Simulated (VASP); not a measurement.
# Sr2Re: structure and properties in VASP, part 2 of 5

What structure does Sr2Re take at this level, and what are its properties? The cell is invented: other elements were put on sites of a known structure type. It may not be a known or stable phase. Left out of this account: 1 further run (relaxation: it shows nothing beyond the runs told).

VASP 6.6.1, plane waves and PAW; the level of theory is named at each step.

Still holding for the runs below: This run has no spin polarisation. Its electron count is odd, so without a moment it is a metal by construction. The k-mesh is coarse for a metal.

So far. Step 2 (Rough relaxation of the start cell): It ends with forces that vanish by symmetry and a pressure of 0.03 GPa. The relaxed cell has a = 7.356 Å (conventional setting).

The database entry behind the starting cell is an old determination (1945), so it need not match the best structure at ambient conditions.

### Step 3. Relaxing cell and atoms (BEEF-vdW)

Level of this step: BEEF-vdW; plane waves and PAW (Sr_sv, Re); invented cell (VASP).

Properties are meant for the cell that this level of theory prefers, so cell and atoms are relaxed first (ISIF = 3) until forces and stress are small; EDIFFG sets the threshold.

INCAR reads:

```
SYSTEM = Sr2Re
PREC = Accurate
ENCUT = 400
EDIFF = 1E-06
NELM = 100
ISMEAR = 1
SIGMA = 0.2
LREAL = .FALSE.
ALGO = Normal
GGA = BF
LUSE_VDW = .TRUE.
ZAB_VDW = -1.8867
LASPH = .TRUE.
NBANDS = 19
LORBIT = 11
LWAVE = .FALSE.
LCHARG = .FALSE.
IBRION = 2
NSW = 60
ISIF = 3
EDIFFG = -0.01
```

POSCAR reads:

```
Sr2Re
1.0
    0.0000000000      3.6778594267      3.6778594267
    3.6778594267      0.0000000000      3.6778594267
    3.6778594267      3.6778594267      0.0000000000
Sr Re
2 1
Direct
    0.2500000000      0.2500000000      0.2500000000
    0.5000000000      0.5000000000      0.5000000000
    0.0000000000      0.0000000000      0.0000000000
```

KPOINTS reads:

```
Automatic mesh
0
Gamma
6 6 6
0 0 0
```

PAW data sets: Sr_sv and Re (PBE family, release 64).

Command:

```console
> mpirun -np 1 vasp_std
```

What it wrote:

```text
[banner, memory and clock lines left out]
running    1 mpi-ranks, on    1 nodes
 distrk:  each k-point on    1 cores,    1 groups
 distr:  one band on    1 cores,    1 groups

 POSCAR found type information on POSCAR SrRe
 POSCAR found :  2 types and       3 ions

     **************************************************************************
     Initializing libbeef V0.1.3 with the BEEF-vdW functional.
     **************************************************************************

 [... a notice as in an earlier step ...]

 [... a notice as in an earlier step ...]

 LDA part: xc-table for (Slater+PW92), standard interpolation
 POSCAR, INCAR and KPOINTS ok, starting setup
 FFT: planning ... GRIDC
 FFT: planning ... GRID_SOFT
 FFT: planning ... GRID
 WAVECAR not read
 entering main loop
       N       E                     dE             d eps       ncg     rms          rms(c)
DAV:   1     0.116161244014E+03    0.11616E+03   -0.11467E+04   996   0.113E+03
DAV:   2     0.559972522165E+01   -0.11056E+03   -0.10836E+03  1056   0.336E+02
DAV:   3    -0.206887381421E+01   -0.76686E+01   -0.74301E+01  1090   0.578E+01
DAV:   4    -0.318555750290E+01   -0.11167E+01   -0.11120E+01  1096   0.140E+01
DAV:   5    -0.323662457904E+01   -0.51067E-01   -0.50996E-01   912   0.288E+00    0.246E+01
DAV:   6    -0.340230616172E+01   -0.16568E+00   -0.54991E+00  1112   0.191E+01    0.946E+00
DAV:   7    -0.345630622777E+01   -0.54000E-01   -0.10464E+01  1080   0.206E+01    0.147E+01
DAV:   8    -0.302301274622E+01    0.43329E+00   -0.26024E+00  1104   0.135E+01    0.734E-01
DAV:   9    -0.302650011374E+01   -0.34874E-02   -0.28119E-02   924   0.959E-01    0.440E-01
DAV:  10    -0.302765060805E+01   -0.11505E-02   -0.44853E-03   980   0.438E-01    0.159E-01
DAV:  11    -0.302768739913E+01   -0.36791E-04   -0.65226E-04  1056   0.201E-01    0.768E-02
DAV:  12    -0.302771514002E+01   -0.27741E-04   -0.14075E-04   856   0.976E-02    0.217E-02
DAV:  13    -0.302771745139E+01   -0.23114E-05   -0.14923E-05  1016   0.308E-02    0.869E-03
DAV:  14    -0.302771925139E+01   -0.18000E-05   -0.39890E-06   704   0.119E-02    0.572E-03
DAV:  15    -0.302771952344E+01   -0.27204E-06   -0.28962E-06   712   0.121E-02
   1 F= -.30277195E+01 E0= -.30231514E+01  d E =-.302772E+01
 curvature:   0.00 expect dE= 0.000E+00 dE for cont linesearch  0.000E+00
 trial: gam= 0.00000 g(F)=  0.445E-48 g(S)=  0.159E-02 ort = 0.000E+00 (trialstep = 0.100E+01)
 search vector abs. value=  0.159E-02
 bond charge predicted
       N       E                     dE             d eps       ncg     rms          rms(c)
DAV:   1    -0.304198968461E+01   -0.14270E-01   -0.39658E-01   922   0.132E+01    0.982E-01
DAV:   2    -0.304542894418E+01   -0.34393E-02   -0.23825E-01  1040   0.395E+00    0.144E+00
DAV:   3    -0.303040973002E+01    0.15019E-01   -0.10574E-01  1096   0.204E+00    0.316E-01
DAV:   4    -0.302832661331E+01    0.20831E-02   -0.90520E-03  1144   0.682E-01    0.264E-01
DAV:   5    -0.302858558070E+01   -0.25897E-03   -0.81637E-04   880   0.112E-01    0.160E-01
DAV:   6    -0.302868854018E+01   -0.10296E-03   -0.11590E-03  1040   0.238E-01    0.214E-02
DAV:   7    -0.302869312485E+01   -0.45847E-05   -0.79485E-05   816   0.534E-02    0.169E-02
DAV:   8    -0.302869110833E+01    0.20165E-05   -0.91205E-06   808   0.205E-02    0.858E-03
DAV:   9    -0.302869115972E+01   -0.51390E-07   -0.13047E-06   528   0.127E-02
   2 F= -.30286912E+01 E0= -.30241852E+01  d E =-.971636E-03
 trial-energy change:   -0.000972  1 .order   -0.000984   -0.001587   -0.000380
 step:   1.3426(harm=  1.3150)  dis= 0.00000  next Energy=    -3.028756 (dE=-0.104E-02)
 bond charge predicted
       N       E                     dE             d eps       ncg     rms          rms(c)
DAV:   1    -0.303029860366E+01   -0.16075E-02   -0.46603E-02   903   0.454E+00    0.337E-01
DAV:   2    -0.303074709461E+01   -0.44849E-03   -0.28191E-02  1056   0.135E+00    0.498E-01
DAV:   3    -0.302895459315E+01    0.17925E-02   -0.12649E-02  1112   0.703E-01    0.107E-01
DAV:   4    -0.302871263831E+01    0.24195E-03   -0.10833E-03  1132   0.234E-01    0.892E-02
DAV:   5    -0.302873894665E+01   -0.26308E-04   -0.95707E-05   832   0.387E-02    0.531E-02
DAV:   6    -0.302874528701E+01   -0.63404E-05   -0.13157E-04  1056   0.805E-02    0.858E-03
DAV:   7    -0.302874481480E+01    0.47221E-06   -0.10259E-05   772   0.184E-02    0.598E-03
DAV:   8    -0.302874434281E+01    0.47199E-06   -0.91236E-07   528   0.808E-03
   3 F= -.30287443E+01 E0= -.30242588E+01  d E =-.102482E-02
 curvature:  -0.65 expect dE=-0.135E-06 dE for cont linesearch -0.135E-06
 trial: gam= 0.00000 g(F)=  0.101E-46 g(S)=  0.207E-06 ort =-0.181E-04 (trialstep = 0.107E+01)
 search vector abs. value=  0.207E-06
 reached required accuracy - stopping structural energy minimisation
```

It took 3.7 min on 1 MPI rank of AMD EPYC 7R43, shared host; peak memory 0.44 GiB.

Parts of OUTCAR (step 3):

```text
  LATTYP: Found a face centered cubic cell.
 ALAT       =     7.3557188534

The static configuration has the point symmetry T_d .

 Found     16 irreducible k-points:

   k-points           NKPTS =     16   k-points in BZ     NKDIM =     16   number of bands    NBANDS=     19

   dimension x,y,z NGX =    36 NGY =   36 NGZ =   36
   dimension x,y,z NGXF=    72 NGYF=   72 NGZF=   72

   ENCUT  =  400.0 eV  29.40 Ry    5.42 a.u.   8.48  8.48  8.48*2*pi/ulx,y,z

   NELECT =      27.0000    total number of electrons

 E-fermi :   2.0947

 k-point     1 :       0.0000    0.0000    0.0000
  band No.  band energies     occupation
    ...
     10       1.1051      2.00000
     11       1.1051      2.00000
     12       1.8705      2.06715
     13       1.8705      2.06715
     14       1.8705      2.06714
     15       4.0037     -0.00000
     16       4.0037     -0.00000
     17       4.0037     -0.00000
     18       5.9257     -0.00000
     19       5.9264     -0.00000

 k-point     2 :       0.1667    0.0000    0.0000
  band No.  band energies     occupation
    ...
     10       1.2208      2.00000
     11       1.2209      2.00000
     12       1.7701      2.04400
     13       1.9245      2.00401
     14       1.9245      2.00400
     15       3.5235     -0.00000
     16       3.7781     -0.00000
     17       3.7781     -0.00000
     18       5.5606     -0.00000
     19       5.7458     -0.00000

Total vdW correction in eV:      4.5725792

  Total       -0.0020702     -0.0020702     -0.0020702      0.0000000      0.0000000     -0.0000000
  in kB       -0.0329469     -0.0329469     -0.0329469      0.0000000      0.0000000     -0.0000000
  external PRESSURE =      -0.0329469 kB  Pullay stress =       0.0000000 kB

  energy-cutoff  :      400.00
  volume of cell :      100.67
      direct lattice vectors                 reciprocal lattice vectors
     0.000000000  3.692262002  3.692262002    -0.135418342  0.135418342  0.135418342
     3.692262002  0.000000000  3.692262002     0.135418342 -0.135418342  0.135418342
     3.692262002  3.692262002  0.000000000     0.135418342  0.135418342 -0.135418342

 POSITION                                       TOTAL-FORCE (eV/Angst)
 -----------------------------------------------------------------------------------
      1.84613      1.84613      1.84613         0.000000     -0.000000      0.000000
      3.69226      3.69226      3.69226         0.000000      0.000000      0.000000
      0.00000      0.00000      0.00000        -0.000000     -0.000000     -0.000000
 -----------------------------------------------------------------------------------
    total drift:                               -0.000000     -0.000000     -0.000000

  FREE ENERGIE OF THE ION-ELECTRON SYSTEM (eV)
  ---------------------------------------------------
  free  energy   TOTEN  =        -3.0287443428 eV

  energy  without entropy=       -3.0152877597  energy(sigma->0) =       -3.02425882

Total vdW correction in eV:      4.5725244

 total charge
# of ion       s       p       d       tot
------------------------------------------
    1        2.080   5.697   0.372   8.149
    2        2.046   5.726   0.260   8.032
    3        0.614   0.086   4.765   5.465
--------------------------------------------------
tot          4.740  11.510   5.396  21.646

[... 2 parts as in an earlier step ...]

[... 7 further parts left out ...]
```

CONTCAR:

```
Sr2Re
   1.00000000000000
     0.0000000000000000    3.6922620024675239    3.6922620024675239
     3.6922620024675239    0.0000000000000000    3.6922620024675239
     3.6922620024675239    3.6922620024675239    0.0000000000000000
  Sr              Re
     2     1
Direct
     0.2500000000000000    0.2500000000000000    0.2500000000000000
     0.5000000000000000    0.5000000000000000    0.5000000000000000
     0.0000000000000000    0.0000000000000000    0.0000000000000000
```

The steps of the relaxation:

| step | energy less that of the first step (eV) | largest force (eV/Å) | pressure (GPa) | volume (Å³) |
| --- | --- | --- | --- | --- |
| 1 | 0.0000 | 0.0000 | 0.29 | 99.50 |
| 2 | -0.0010 | 0.0000 | 0.07 | 100.37 |
| 3 | -0.0010 | 0.0000 | 0.00 | 100.67 |

| conventional cell, symmetrised | before | after | change |
| --- | --- | --- | --- |
| a (Å) | 7.356 | 7.385 | +0.4 % |
| b (Å) | 7.356 | 7.385 | +0.4 % |
| c (Å) | 7.356 | 7.385 | +0.4 % |
| volume (Å³/atom) | 33.17 | 33.56 | +1.2 % |

The relaxed structure:

```xyz
3
Lattice="0.0000 3.6923 3.6923 3.6923 0.0000 3.6923 3.6923 3.6923 0.0000" Properties=species:S:1:pos:R:3 pbc="T T T"
Sr    1.8461    1.8461    1.8461
Sr    3.6923    3.6923    3.6923
Re    0.0000    0.0000    0.0000
```

Numbers from this step:

| Property | Result |
| --- | --- |
| irreducible k-points | 16 |
| free energy (TOTEN) | -3.029 eV |
| energy at zero smearing | -3.024 eV |
| Fermi energy | 2.095 eV |
| pressure | -0.003295 GPa |
| SCF cycles over all ionic steps | 32 |

It ends with forces that vanish by symmetry and a pressure of 0.00 GPa.

### Step 4. Second relaxation

The basis stayed that of the start cell while the cell moved. A rerun from the cell reached resets it; the error of the finite cutoff stays.

INCAR is that of step 3.

POSCAR reads:

```
Sr2Re
1.0
    0.0000000000      3.6922620025      3.6922620025
    3.6922620025      0.0000000000      3.6922620025
    3.6922620025      3.6922620025      0.0000000000
Sr Re
2 1
Direct
    0.2500000000      0.2500000000      0.2500000000
    0.5000000000      0.5000000000      0.5000000000
    0.0000000000      0.0000000000      0.0000000000
```

KPOINTS is that of step 3.

Command:

```console
> mpirun -np 1 vasp_std
```

What it wrote:

```text
[... set-up lines as in an earlier step ...]
 entering main loop
       N       E                     dE             d eps       ncg     rms          rms(c)
DAV:   1     0.123391236414E+03    0.12339E+03   -0.11425E+04   957   0.113E+03
DAV:   2     0.641525553760E+01   -0.11698E+03   -0.11486E+03  1061   0.341E+02
DAV:   3    -0.153313021218E+01   -0.79484E+01   -0.77058E+01  1074   0.592E+01
DAV:   4    -0.317109636753E+01   -0.16380E+01   -0.16304E+01  1096   0.171E+01
DAV:   5    -0.323407641492E+01   -0.62980E-01   -0.62824E-01   968   0.357E+00    0.244E+01
DAV:   6    -0.341337697158E+01   -0.17930E+00   -0.56576E+00  1128   0.193E+01    0.928E+00
DAV:   7    -0.345172540503E+01   -0.38348E-01   -0.10632E+01  1080   0.205E+01    0.146E+01
DAV:   8    -0.302416722300E+01    0.42756E+00   -0.25435E+00  1112   0.133E+01    0.735E-01
DAV:   9    -0.302789438669E+01   -0.37272E-02   -0.28841E-02   962   0.101E+00    0.455E-01
DAV:  10    -0.302903520130E+01   -0.11408E-02   -0.45619E-03   962   0.430E-01    0.147E-01
DAV:  11    -0.302906608767E+01   -0.30886E-04   -0.56388E-04   992   0.179E-01    0.734E-02
DAV:  12    -0.302909688136E+01   -0.30794E-04   -0.13152E-04   848   0.918E-02    0.253E-02
DAV:  13    -0.302909876726E+01   -0.18859E-05   -0.12640E-05   994   0.263E-02    0.943E-03
DAV:  14    -0.302910061568E+01   -0.18484E-05   -0.39432E-06   712   0.114E-02    0.589E-03
DAV:  15    -0.302910096545E+01   -0.34977E-06   -0.25698E-06   672   0.114E-02
   1 F= -.30291010E+01 E0= -.30246170E+01  d E =-.302910E+01
 curvature:   0.00 expect dE= 0.000E+00 dE for cont linesearch  0.000E+00
 trial: gam= 0.00000 g(F)=  0.428E-47 g(S)=  0.738E-06 ort = 0.000E+00 (trialstep = 0.100E+01)
 search vector abs. value=  0.738E-06
 reached required accuracy - stopping structural energy minimisation
```

It took 85 s on 1 MPI rank; peak memory 0.44 GiB.

OUTCAR, selected parts (step 4):

```text
  LATTYP: Found a face centered cubic cell.
 ALAT       =     7.3845240050

The static configuration has the point symmetry T_d .

 Found     16 irreducible k-points:

   ENCUT  =  400.0 eV  29.40 Ry    5.42 a.u.   8.52  8.52  8.52*2*pi/ulx,y,z

   NELECT =      27.0000    total number of electrons

 E-fermi :   2.0948

 k-point     1 :       0.0000    0.0000    0.0000
  band No.  band energies     occupation
    ...
     10       1.1052      2.00000
     11       1.1052      2.00000
     12       1.8706      2.06715
     13       1.8706      2.06715
     14       1.8706      2.06714
     15       4.0036     -0.00000
     16       4.0036     -0.00000
     17       4.0036     -0.00000
     18       5.9285     -0.00000
     19       5.9968     -0.00000

 k-point     2 :       0.1667    0.0000    0.0000
  band No.  band energies     occupation
    ...
     10       1.2209      2.00000
     11       1.2209      2.00000
     12       1.7702      2.04400
     13       1.9246      2.00399
     14       1.9246      2.00397
     15       3.5235     -0.00000
     16       3.7780     -0.00000
     17       3.7780     -0.00000
     18       5.5608     -0.00000
     19       5.7460     -0.00000

Total vdW correction in eV:      4.5724993

  Total       -0.0039106     -0.0039106     -0.0039106      0.0000000      0.0000000      0.0000000
  in kB       -0.0622369     -0.0622369     -0.0622369      0.0000000      0.0000000      0.0000000
  external PRESSURE =      -0.0622369 kB  Pullay stress =       0.0000000 kB

  energy-cutoff  :      400.00
  volume of cell :      100.67
      direct lattice vectors                 reciprocal lattice vectors
     0.000000000  3.692262003  3.692262003    -0.135418342  0.135418342  0.135418342
     3.692262003  0.000000000  3.692262003     0.135418342 -0.135418342  0.135418342
     3.692262003  3.692262003  0.000000000     0.135418342  0.135418342 -0.135418342

 POSITION                                       TOTAL-FORCE (eV/Angst)
 -----------------------------------------------------------------------------------
      1.84613      1.84613      1.84613         0.000000      0.000000      0.000000
      3.69226      3.69226      3.69226         0.000000      0.000000      0.000000
      0.00000      0.00000      0.00000        -0.000000     -0.000000     -0.000000
 -----------------------------------------------------------------------------------
    total drift:                               -0.000000     -0.000000     -0.000000

  FREE ENERGIE OF THE ION-ELECTRON SYSTEM (eV)
  ---------------------------------------------------
  free  energy   TOTEN  =        -3.0291009654 eV

  energy  without entropy=       -3.0156490161  energy(sigma->0) =       -3.02461698

Total vdW correction in eV:      4.5725069

 total charge
# of ion       s       p       d       tot
------------------------------------------
    1        2.080   5.697   0.372   8.149
    2        2.046   5.727   0.260   8.033
    3        0.614   0.086   4.765   5.464
--------------------------------------------------
tot          4.740  11.510   5.396  21.646

[... 5 parts as in an earlier step ...]

[... 6 further parts left out ...]
```

Little changed from the start: no atom moved by 0.005 Å and no cell edge by 0.1 %.

Numbers from this step:

| Quantity | Value |
| --- | --- |
| energy at zero smearing | -3.025 eV |
| pressure | -0.006224 GPa |
| SCF cycles over all ionic steps | 15 |

It ends with forces that vanish by symmetry and a pressure of -0.01 GPa. The volume moved by under 0.01 %: the run met its threshold at the first step.

### Step 5. Single point with fields (BEEF-vdW)

The relaxed cell gets a fresh self-consistent run, on a basis set for its own volume, to fix the density and to check the remaining stress.

INCAR: that of step 4 with these lines changed.

```diff
@@ -16,6 +16,5 @@
 LWAVE = .FALSE.
-LCHARG = .FALSE.
-IBRION = 2
-NSW = 60
-ISIF = 3
-EDIFFG = -0.01
+LCHARG = .TRUE.
+ISIF = 2
+LELF = .TRUE.
+LVHAR = .TRUE.
```

POSCAR is that of step 4.

KPOINTS is that of step 4.

Command:

```console
> mpirun -np 1 vasp_std
```

What it wrote:

```text
[... set-up lines as in an earlier step ...]
 entering main loop
       N       E                     dE             d eps       ncg     rms          rms(c)
[... 15 cycles as in an earlier step ...]
   1 F= -.30291010E+01 E0= -.30246170E+01  d E =-.134519E-01
```

The job ended after 90 s (1 MPI rank; peak memory 0.43 GiB).

OUTCAR, selected parts (step 5):

```text
   NELECT =      27.0000    total number of electrons

 E-fermi :   2.0948

Total vdW correction in eV:      4.5724993

Total vdW correction in eV:      4.5725069

[... 20 parts as in an earlier step ...]

[... 2 further parts left out ...]
```

This step gave:

```
SCF cycles : 15
```

Valence electrons inside each PAW sphere by angular momentum. Sphere charges, by row:

| atom | s (e) | p (e) | d (e) | tot (e) |
| --- | --- | --- | --- | --- |
| Sr1 | 2.08 | 5.697 | 0.372 | 8.149 |
| Sr2 | 2.046 | 5.727 | 0.26 | 8.033 |
| Re3 | 0.614 | 0.086 | 4.765 | 5.464 |

Electrostatic potential energy in the ac plane of the cell as run, not the conventional one, at fractional y = 0.000, with atoms of Re within 0.2 Å of it. With pseudopotentials it is smooth inside the atoms' cores, unlike the true potential.

Ten even steps from '_' (-26 eV) to '@' (4 eV), each cell a mean:
```
____::**@@@@@@@@@@@@@@##--__
..__::++%%@@@@@@@@@@@@@@**--
++====**%%@@@@@@@@@@@@@@@@##
%%####%%@@@@@@@@@@@@@@@@@@@@
@@@@%%%%@@@@@@@@@@@@@@@@@@@@
@@@@%%%%%%@@@@@@@@@@@@@@@@@@
@@%%%%####%%@@@@@@@@@@@@@@@@
@@%%##****##%%@@@@@@@@@@@@@@
@@%%##**++**##%%@@@@@@@@@@@@
@@@@%%**++++**##%%@@@@%%%%@@
##%%%%%%******##%%%%%%**++**
==**%%%%%%####%%%%%%##==::::
__--**%%@@%%%%%%@@@@##==____
____==##@@@@@@@@@@@@%%++..__
```
Columns run along a (5.2 Å; values clipped at the 3rd and 97th percentile), rows up along c (5.2 Å). Atoms in or near the plane, at fractional coordinates: Re at (0.00, 0.00).

ELF in the ac plane of the cell as run, not the conventional one, at fractional y = 0.000, with atoms of Re within 0.2 Å of it. It is the smooth field of the valence electrons, not physical close to the nuclei.

Ten even steps from '_' (0.00) to '@' (0.50), each cell a mean:
```
____::++**##++==++**##++--__
....::==++**++====++****++--
++==++++****++==----++****++
##****####**++==::::--++**##
############++==::::::--++**
====----========--::::--==++
--::::::::::::--============
--..::++++--::::==++++++++++
++::::**@@%%--::==##******##
##++::==@@@@++::==####**++**
**##==::==**++::--####++==++
==**##==::::::::--##**++::::
__--**##++::..::==##**==..__
::__==**##++----==####++..__
```
Columns run along a (5.2 Å), rows up along c (5.2 Å). Atoms in or near the plane, at fractional coordinates: Re at (0.00, 0.00).

Valence density in the ac plane of the cell as run, not the conventional one, at fractional y = 0.000, with atoms of Re within 0.2 Å of it. It is the smooth field of the valence electrons, not physical close to the nuclei.

Ten even steps from '0' (0.0 e/Å³) to '9' (1.4 e/Å³), each cell a mean:
```
98521000000147
66521000000024
34321000000001
11210000000000
00100000000000
00000000000000
00000000000000
00011100000000
00012210000000
00012210000111
11001110001222
42100000012355
75210000001468
97410000001369
```
Columns run along a (5.2 Å), rows up along c (5.2 Å). Atoms in or near the plane, at fractional coordinates: Re at (0.00, 0.00).

In this run the pressure is -0.01 GPa, small enough to go on.

(Continued in part 3 of 5.)

[Lines on the potential files, build, host, timing and source positions are cut from VASP's logs without a mark.]

[Logs are printed without paths, hosts, clocks, repeated set-up lines and the standing remarks that a program may print on its own settings, such as how far it seeks lower states.]

[Hosts, paths, dates, database ids (printed as entryN), source tags and the programs' standing remarks are cut or masked in the printed files.]

[A measured line is paired with the nearest computed mode of its activity, which favours agreement.]

[In band tables of VASP the shares of atoms and orbitals are scaled to a sum of 1 inside the atoms' spheres.]
